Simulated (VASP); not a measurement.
# TaAgO3 (R3c) in VASP: notebook

Runs on TaAgO3. Level: PBE. Tasks: molecular dynamics, single point.

Program: VASP 6.6.1. These are calculated values, not measurements. Logs are shortened: lines on timing, memory, paths and dates and some standing lists are left out, and cuts for length are marked.

## (1) The structure

Symmetry: R3c, No. 161, trigonal system. The conventional cell has a = 5.609 Å, b = 5.609 Å, c = 13.917 Å, α = 90.00°, β = 90.00°, γ = 120.00°. Ta (site symmetry 3) has 6 O at 1.97 to 2.06 Å as nearest neighbours. O (site symmetry 1) has 2 Ta at 1.97 to 2.06 Å as nearest neighbours. Ag (site symmetry 3) is surrounded by 9 O at 2.50 to 2.85 Å.

## (2) Molecular dynamics, PBE

INCAR reads:

```
  ALGO = Normal
  EDIFF = 1E-5
  ENCUT = 520
  GGA = PE
  IBRION = 0
  ISIF = 2
  ISMEAR = 1
  ISYM = 0
  LASPH = T
  LCHARG = T
  LREAL = F
  LWAVE = F
  MDALGO = 2
  NBANDS = 51
  NELM = 60
  NELMIN = 4
  NSW = 40
  POTIM = 3.0
  PREC = Accurate
  RANDOM_SEED = 378692 0 0
  SIGMA = 0.15
  SMASS = 0
  TEBEG = 100.0
  TEEND = 100.0
```

KPOINTS reads:

```
k-points
0
Gamma
  3 4 3
```

POSCAR reads:

```
TaAgO3
1.0
    5.6090406600      0.0000000000      0.0000000000
   -2.8045203300      4.8575717000     -0.0000014000
    0.0000000000     -3.2383798000      4.6389099300
Ta O Ag
2 6 2
Direct
    0.0000000000      0.0000000000      0.0000000000
    0.5000000000      0.0000000000      0.5000000000
    0.8108000000      0.5117000000      0.7530000000
    0.2413000000      0.0521000000      0.7530000000
    0.7009000000      0.9422000000      0.7530000000
    0.7413000000      0.9422000000      0.2530000000
    0.2009000000      0.5117000000      0.2530000000
    0.3108000000      0.0521000000      0.2530000000
    0.2492000000      0.4984000000      0.7476000000
    0.7492000000      0.4984000000      0.2476000000
```

Potentials or basis: VASP PAW PBE potentials, release 64 (Ta_pv, O, Ag).

Started as:

```console
> cat potpaw_PBE.64/Ta_pv/POTCAR potpaw_PBE.64/O/POTCAR potpaw_PBE.64/Ag/POTCAR > POTCAR
> mpirun -np 1 vasp_std > vasp.out
```

OUTCAR:

```text
EDIFF = 1E-5
   ENCUT = 520
   GGA = PE
   IBRION = 0
   ISIF = 2
   ISMEAR = 1
   ISYM = 0
   LASPH = T
   LREAL = F
   NELM = 60
   NELMIN = 4
   NSW = 40
   POTIM = 3.0
   PREC = Accurate
   TEBEG = 100.0

 ion  position               nearest neighbor table
   1  0.000  0.000  0.000-   3 1.97   5 1.97   4 1.97   7 2.06   8 2.06   6 2.06  10 3.44  10 3.44
                            10 3.44   9 3.44   9 3.44   9 3.44   9 3.47  10 3.49
   2  0.500  0.000  0.500-   7 1.97   6 1.97   8 1.97   3 2.06   4 2.06   5 2.06   9 3.44   9 3.44
                             9 3.44  10 3.44  10 3.44  10 3.44  10 3.47   9 3.49
   3  0.811  0.512  0.753-   1 1.97   2 2.06   9 2.50
   4  0.241  0.052  0.753-   1 1.97   2 2.06   9 2.50
   5  0.701  0.942  0.753-   1 1.97   2 2.06   9 2.50
   6  0.741  0.942  0.253-   2 1.97   1 2.06  10 2.50
   7  0.201  0.512  0.253-   2 1.97   1 2.06  10 2.50
   8  0.311  0.052  0.253-   2 1.97   1 2.06  10 2.50
   9  0.249  0.498  0.748-   4 2.50   5 2.50   3 2.50   2 3.44   2 3.44   2 3.44   1 3.44   1 3.44
                             1 3.44   1 3.47   2 3.49
  10  0.749  0.498  0.248-   8 2.50   6 2.50   7 2.50   1 3.44   1 3.44   1 3.44   2 3.44   2 3.44
                             2 3.44   2 3.47   1 3.49

IMPORTANT INFORMATION: All symmetrisations will be switched off!
NOSYMM: (Re-)initialisation of all symmetry stuff for point group C_1.

----------------------------------------------------------------------------------------

                                     Primitive cell

  volume of cell :     126.3932

  direct lattice vectors                    reciprocal lattice vectors
     5.609040660  0.000000000  0.000000000     0.178283607  0.102932109  0.071855946
    -2.804520330  4.857571700 -0.000001400     0.000000000  0.205864218  0.143711893
     0.000000000 -3.238379800  4.638909930     0.000000000  0.000000062  0.215567928

  length of vectors
     5.609040660  5.609040658  5.657436616     0.218044355  0.251064104  0.215567928

  position of ions in fractional coordinates (direct lattice)
     0.000000000  0.000000000  0.000000000
     0.500000000  1.000000000  0.500000000
     0.810800000  0.511700000  0.753000000
     0.241300000  0.052100000  0.753000000
     0.700900000  0.942200000  0.753000000
     0.741300000  0.942200000  0.253000000
     0.200900000  0.511700000  0.253000000
     0.310800000  0.052100000  0.253000000
     0.249200000  0.498400000  0.747600000
     0.749200000  0.498400000  0.247600000

  ion indices of the primitive-cell ions
   primitive index   ion index
                 1           1
                 2           2
                 3           3
                 4           4
                 5           5
                 6           6
                 7           7
                 8           8
                 9           9
                10          10

----------------------------------------------------------------------------------------

 KPOINTS: k-points

Automatic generation of k-mesh.
 Grid dimensions read from file:
 generate k-points for:    3    4    3

 Generating k-lattice:

  Cartesian coordinates                     Fractional coordinates (reciprocal lattice)
     0.059427869  0.034310703  0.023951982     0.333333333 -0.000000000  0.000000000
     0.000000000  0.051466055  0.035927973     0.000000000  0.250000000 -0.000000000
     0.000000000  0.000000021  0.071855976     0.000000000  0.000000000  0.333333333

  Length of vectors
     0.072681452  0.062766026  0.071855976

  Shift w.r.t. Gamma in fractional coordinates (k-lattice)
     0.000000000  0.000000000  0.000000000

 -----------------------------------------------------------------------------
|                                                                             |
|           W    W    AA    RRRRR   N    N  II  N    N   GGGG   !!!           |
|           W    W   A  A   R    R  NN   N  II  NN   N  G    G  !!!           |
|           W    W  A    A  R    R  N N  N  II  N N  N  G       !!!           |
|           W WW W  AAAAAA  RRRRR   N  N N  II  N  N N  G  GGG   !            |
|           WW  WW  A    A  R   R   N   NN  II  N   NN  G    G                |
|           W    W  A    A  R    R  N    N  II  N    N   GGGG   !!!           |
|                                                                             |
|     Your reciprocal lattice and k-lattice belong to different lattice       |
|     classes:                                                                |
|                                                                             |
|        The reciprocal lattice is rhombohedral (trigonal),                   |
|        whereas your k-lattice is triclinic.                                 |
|                                                                             |
|     Results are often still useful ...                                      |
|                                                                             |
 -----------------------------------------------------------------------------

 WARNING: IBZKPT: internal override: KBLOWUP is changed to .FALSE.
      ... skipping the blow-up phase ...

 Subroutine IBZKPT returns following result:
 ===========================================

 Found     19 irreducible k-points:

 Following reciprocal coordinates:
            Coordinates               Weight
  0.000000  0.000000  0.000000      1.000000
  0.333333 -0.000000  0.000000      2.000000
  0.000000  0.250000  0.000000      2.000000
  0.333333  0.250000  0.000000      2.000000
 -0.333333  0.250000  0.000000      2.000000
  0.000000  0.500000  0.000000      1.000000
[... 11 lines left out ...]
  0.333333 -0.250000  0.333333      2.000000
 -0.333333 -0.250000  0.333333      2.000000
   k-points           NKPTS =     19   k-points in BZ     NKDIM =     19   number of bands    NBANDS=     51
   number of dos      NEDOS =    301   number of ions     NIONS =     10
   total plane-waves  NPLWV =  74088
   dimension x,y,z NGX =    42 NGY =   42 NGZ =   42
   dimension x,y,z NGXF=    84 NGYF=   84 NGZF=   84
   ions per type =               2   6   2
   NGX,Y,Z   is equivalent  to a cutoff of  12.45, 12.45, 12.34 a.u.
   NGXF,Y,Z  is equivalent  to a cutoff of  24.90, 24.90, 24.68 a.u.
 SYSTEM =  unknown system
   PREC   = accura    normal or accurate (medium, high low for compatibility)
   ISTART =      0    job   : 0-new  1-cont  2-samecut
   ICHARG =      2    charge: 1-file 2-atom 10-const
   ISPIN  =      1    spin polarized calculation?
   LNONCOLLINEAR =      F non collinear calculations
   LSORBIT =      F    spin-orbit coupling
   LASPH  =      T    aspherical Exc in radial PAW
   ENCUT  =  520.0 eV  38.22 Ry    6.18 a.u.  10.43 10.43 10.52*2*pi/ulx,y,z
   NELM   =     60;   NELMIN=  4; NELMDL= -5     # of ELM steps
   EDIFF  = 0.1E-04   stopping-criterion for ELM
   LREAL  =      F    real-space projection
   EDIFFG = 0.1E-03   stopping-criterion for IOM
   NSW    =     40    number of steps for IOM
   IBRION =      0    ionic relax: 0-MD 1-quasi-New 2-CG
   NFREE  =      0    steps in history (QN), initial steepest desc. (CG)
   ISIF   =      2    stress and relaxation
   ISYM   =      0    0-nonsym 1-usesym 2-fastsym
   POTIM  = 3.0000    time-step for ionic-motion
   TEBEG  =  100.0;   TEEND  = 100.0 temperature during run
   PSTRESS=    0.0 pullay stress
   NELECT =      80.0000    total number of electrons
   NUPDOWN=      -1.0000    fix difference up-down
   EMIN   =  10.00;   EMAX   =-10.00  energy-range for DOS
   EFERMI =   0.00;   METHOD = LEGACY
   ISMEAR =     1;   SIGMA  =   0.15  broadening in eV -4-tet -1-fermi 0-gaus
   EFERMI_NEDOS =   21; number of points for ismear=-14 and -15
   IALGO  =     38    algorithm
   IMIX   =      4    mixing-type and parameters
     AMIX     =   0.40;   BMIX     =  1.00
     AMIX_MAG =   1.60;   BMIX_MAG =  1.00
  volume/ion in A,a.u.               =      12.64        85.29
  Fermi-wavevector in a.u.,A,eV,Ry     =   1.405606  2.656210 26.881415  1.975728
  Thomas-Fermi vector in A             =   2.528050
   LORBIT       =      0    0 simple, 1 ext, 2 COOP (PROOUT), +10 PAW based schemes
   GGA     = PE    functional components
   LHFCALC =     F    Hartree Fock is set to
   AEXX    =    0.0000 exact exchange contribution
   IVDW    =     0    specifies the selected vdW correction
   LEPSILON=     F    determine dielectric tensor
   LRPA    =     F    only Hartree local field effects (RPA)
 molecular dynamics for ions
 non-spin polarized calculation
 Methfessel and Paxton  Order N= 1 SIGMA  =   0.15
  energy-cutoff  :      520.00
  volume of cell :      126.39
 maximum number of plane-waves:      3419
 NGX is ok and might be reduce to    42
   NGX = 21   NGY = 21   NGZ = 21

--------------------------------------- Ionic step        1  -------------------------------------------

 number of electron      80.0000007 magnetization

 Free energy of the ion-electron system (eV)
  ---------------------------------------------------
  ext. energy  EPLUGINS =         0.00000000
  ---------------------------------------------------
  free energy    TOTEN  =       -78.61776962 eV

  energy without entropy =      -78.64117113  energy(sigma->0) =      -78.62557012

------------------------ aborting loop because EDIFF is reached ----------------------------------------

  FORCE on cell =-STRESS in cart. coord.  units (eV):
  Direction    XX          YY          ZZ          XY          YZ          ZX
  --------------------------------------------------------------------------------------
  -------------------------------------------------------------------------------------
  Total       -1.5463969     -1.6841694     -1.1357974     -0.0058775     -0.0475242     -0.0081166
  in kB      -19.6023390    -21.3487622    -14.3975231     -0.0745044     -0.6024236     -0.1028870
  external PRESSURE =     -18.4495414 kB  Pullay stress =       0.0000000 kB
[... 139 lines left out ...]
  ENERGY OF THE ELECTRON-ION-THERMOSTAT SYSTEM (eV)
  ---------------------------------------------------
% ion-electron   TOTEN  =       -78.628581  see above
  kinetic energy EKIN   =         0.126667
  kin. lattice  EKIN_LAT=         0.000000  (temperature  108.88 K)
  nose potential ES     =         0.000187
  nose kinetic   EPS    =         0.000011
  ---------------------------------------------------
  total energy   ETOTAL =       -78.501716 eV

[... ionic steps 4 to 37 ...]

--------------------------------------- Ionic step       38  -------------------------------------------

 number of electron      79.9999999 magnetization

------------------------ aborting loop because EDIFF is reached ----------------------------------------
[... 103 lines left out ...]
--------------------------------------- Ionic step       40  -------------------------------------------

 number of electron      79.9999999 magnetization

 Free energy of the ion-electron system (eV)
  ---------------------------------------------------
  ext. energy  EPLUGINS =         0.00000000
  ---------------------------------------------------
  free energy    TOTEN  =       -78.57543935 eV

  energy without entropy =      -78.59735931  energy(sigma->0) =      -78.58274601

 E-fermi :   3.5865     XC(G=0): -11.3785

 val. band max:        3.5364179192   @ k =   0.0000   0.5000   0.3333
 cond. band min:       5.6633660774   @ k =   0.0000   0.0000   0.0000
 fundamental gap:      2.1269481583
 Fermi energy:         3.5864910296

 k-point     1 :       0.0000    0.0000    0.0000
  band No.  band energies     occupation
      1     -31.2727      2.00000
      2     -31.2598      2.00000
      3     -31.2509      2.00000
      4     -31.1988      2.00000
      5     -31.1840      2.00000
      6     -31.1706      2.00000
[... 1058 lines left out ...]
  ENERGY OF THE ELECTRON-ION-THERMOSTAT SYSTEM (eV)
  ---------------------------------------------------
% ion-electron   TOTEN  =       -78.575439  see above
  kinetic energy EKIN   =         0.143551
  kin. lattice  EKIN_LAT=         0.000000  (temperature  123.40 K)
  nose potential ES     =        -0.083781
  nose kinetic   EPS    =         0.011728
  ---------------------------------------------------
  total energy   ETOTAL =       -78.503941 eV
```

Wall time 36 min (1 thread of Intel Xeon Platinum 8488C (Sapphire Rapids), shared host); peak memory 0.43 GiB.

The path:
```tsv
step	potential energy change (eV)	largest force (eV/Å)	pressure (GPa)	volume (Å³)	temperature (K)
1	0.0000	0.6242	-1.84	126.39	101
2	-0.0037	0.8213	-1.83	126.39	103
3	-0.0108	0.9602	-1.89	126.39	109
4	-0.0197	1.0283	-1.95	126.39	116
5	-0.0283	0.9977	-2.00	126.39	122
6	-0.0340	0.8746	-2.00	126.39	125
7	-0.0346	0.7459	-1.98	126.39	123
8	-0.0294	0.8465	-1.91	126.39	116
9	-0.0195	0.8830	-1.84	126.39	104
10	-0.0072	0.8423	-1.74	126.39	90
11	0.0048	0.7311	-1.68	126.39	78
12	0.0138	0.7017	-1.65	126.39	68
13	0.0182	0.7559	-1.68	126.39	63
14	0.0172	0.7760	-1.77	126.39	64
15	0.0114	0.8384	-1.92	126.39	69
16	0.0023	0.8587	-2.12	126.39	77
17	-0.0075	0.8382	-2.33	126.39	86
18	-0.0153	0.7774	-2.52	126.39	94
19	-0.0191	0.7197	-2.67	126.39	100
20	-0.0177	0.6879	-2.73	126.39	100
21	-0.0114	0.6180	-2.71	126.39	97
22	-0.0012	0.7040	-2.57	126.39	90
23	0.0114	0.8167	-2.33	126.39	81
24	0.0241	0.8609	-2.02	126.39	72
25	0.0341	1.1156	-1.67	126.39	66
26	0.0381	1.3296	-1.32	126.39	65
27	0.0333	1.4267	-1.00	126.39	72
28	0.0196	1.3607	-0.77	126.39	88
29	0.0016	1.1331	-0.62	126.39	109
30	-0.0128	0.8426	-0.48	126.39	127
31	-0.0153	0.7897	-0.41	126.39	136
32	-0.0014	0.7782	-0.30	126.39	129
33	0.0265	1.0030	-0.26	126.39	109
34	0.0603	1.1344	-0.27	126.39	84
35	0.0895	1.3110	-0.40	126.39	61
36	0.1057	1.4802	-0.72	126.39	50
37	0.1053	1.5116	-1.14	126.39	53
38	0.0902	1.4074	-1.67	126.39	69
39	0.0665	1.1847	-2.17	126.39	95
40	0.0423	0.8760	-2.58	126.39	123
```

Caveat: the k mesh is coarse (spacing up to 0.46 Å⁻¹), so the values aren't converged. The run has no spin-orbit coupling, so splittings on Ta are missing.

(Part 1 of 2 ends here.)
